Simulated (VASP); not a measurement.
A run of VASP 6.6.1 is set up as follows.

POSCAR

```
LiMg
1.0
    3.3781850000      0.0000000000      0.0000000000
    0.0000000000      3.3781850000      0.0000000000
    0.0000000000      0.0000000000      3.5526100000
Li Mg
1 1
Direct
    0.0000000000      0.0000000000      0.0000000000
    0.5000000000      0.5000000000      0.5000000000
```

INCAR.step1

```
PREC     = Accurate       # precision mode
ENCUT    = 830            # plane-wave cutoff, eV
ISMEAR   = -1             # smearing method
SIGMA    = 0.1            # smearing width, eV
LREAL    = False          # projectors in reciprocal space
LASPH    = True           # aspherical terms in the spheres
NELM     = 120            # most SCF steps
NBANDS   = 10             # bands
GGA      = PE             # functional
ALGO     = Normal         # electronic algorithm
EDIFF    = 1E-5           # SCF threshold, eV
LWAVE    = True           # write WAVECAR
LCHARG   = False          # write CHGCAR
GGA_COMPAT= False
```

INCAR.step2

```
PREC     = Accurate       # precision mode
ENCUT    = 830            # plane-wave cutoff, eV
EDIFF    = 1E-6           # SCF threshold, eV
ISMEAR   = -1             # smearing method
SIGMA    = 0.1            # smearing width, eV
LREAL    = False          # projectors in reciprocal space
LASPH    = True           # aspherical terms in the spheres
NELM     = 120            # most SCF steps
ALGO     = Normal         # electronic algorithm
ISIF     = 2              # what is computed and relaxed
LWAVE    = False          # write WAVECAR
LCHARG   = False          # write CHGCAR
METAGGA  = R2SCAN         # meta-GGA
LMIXTAU  = True         
NBANDS   = 10             # bands
ISTART   = 1            
GGA_COMPAT= False
```

File KPOINTS:

```
regular mesh
0
Gamma
  8 8 8
```

Potentials or basis: VASP PAW PBE potentials, release 64 (Li_sv, Mg).

The run is started by

```sh
$ cat potpaw_PBE.64/Li_sv/POTCAR potpaw_PBE.64/Mg/POTCAR > POTCAR
$ cp INCAR.step1 INCAR
$ mpirun -np 1 vasp_std > vasp.out
$ cp INCAR.step2 INCAR
$ mpirun -np 1 vasp_std > vasp.out
```

Question: Predict the pressure.

Answer: -0.5 GPa.

Question: Predict the band gap on the k mesh.

Answer: Zero (an odd number of electrons rules out a gap without spin polarisation).

Stress tensor (GPa, compression positive):
```
-0.08  0.00  0.00
 0.00 -0.08  0.00
 0.00  0.00 -1.23
```

Caveat: the PAW data sets were made with another functional, which shifts forces and pressure a little.

The r2SCAN single point behind this (2 atoms in its input) needed 2.8 min on one MPI rank of Intel Xeon 8481C. The host was shared, so the time is rough.
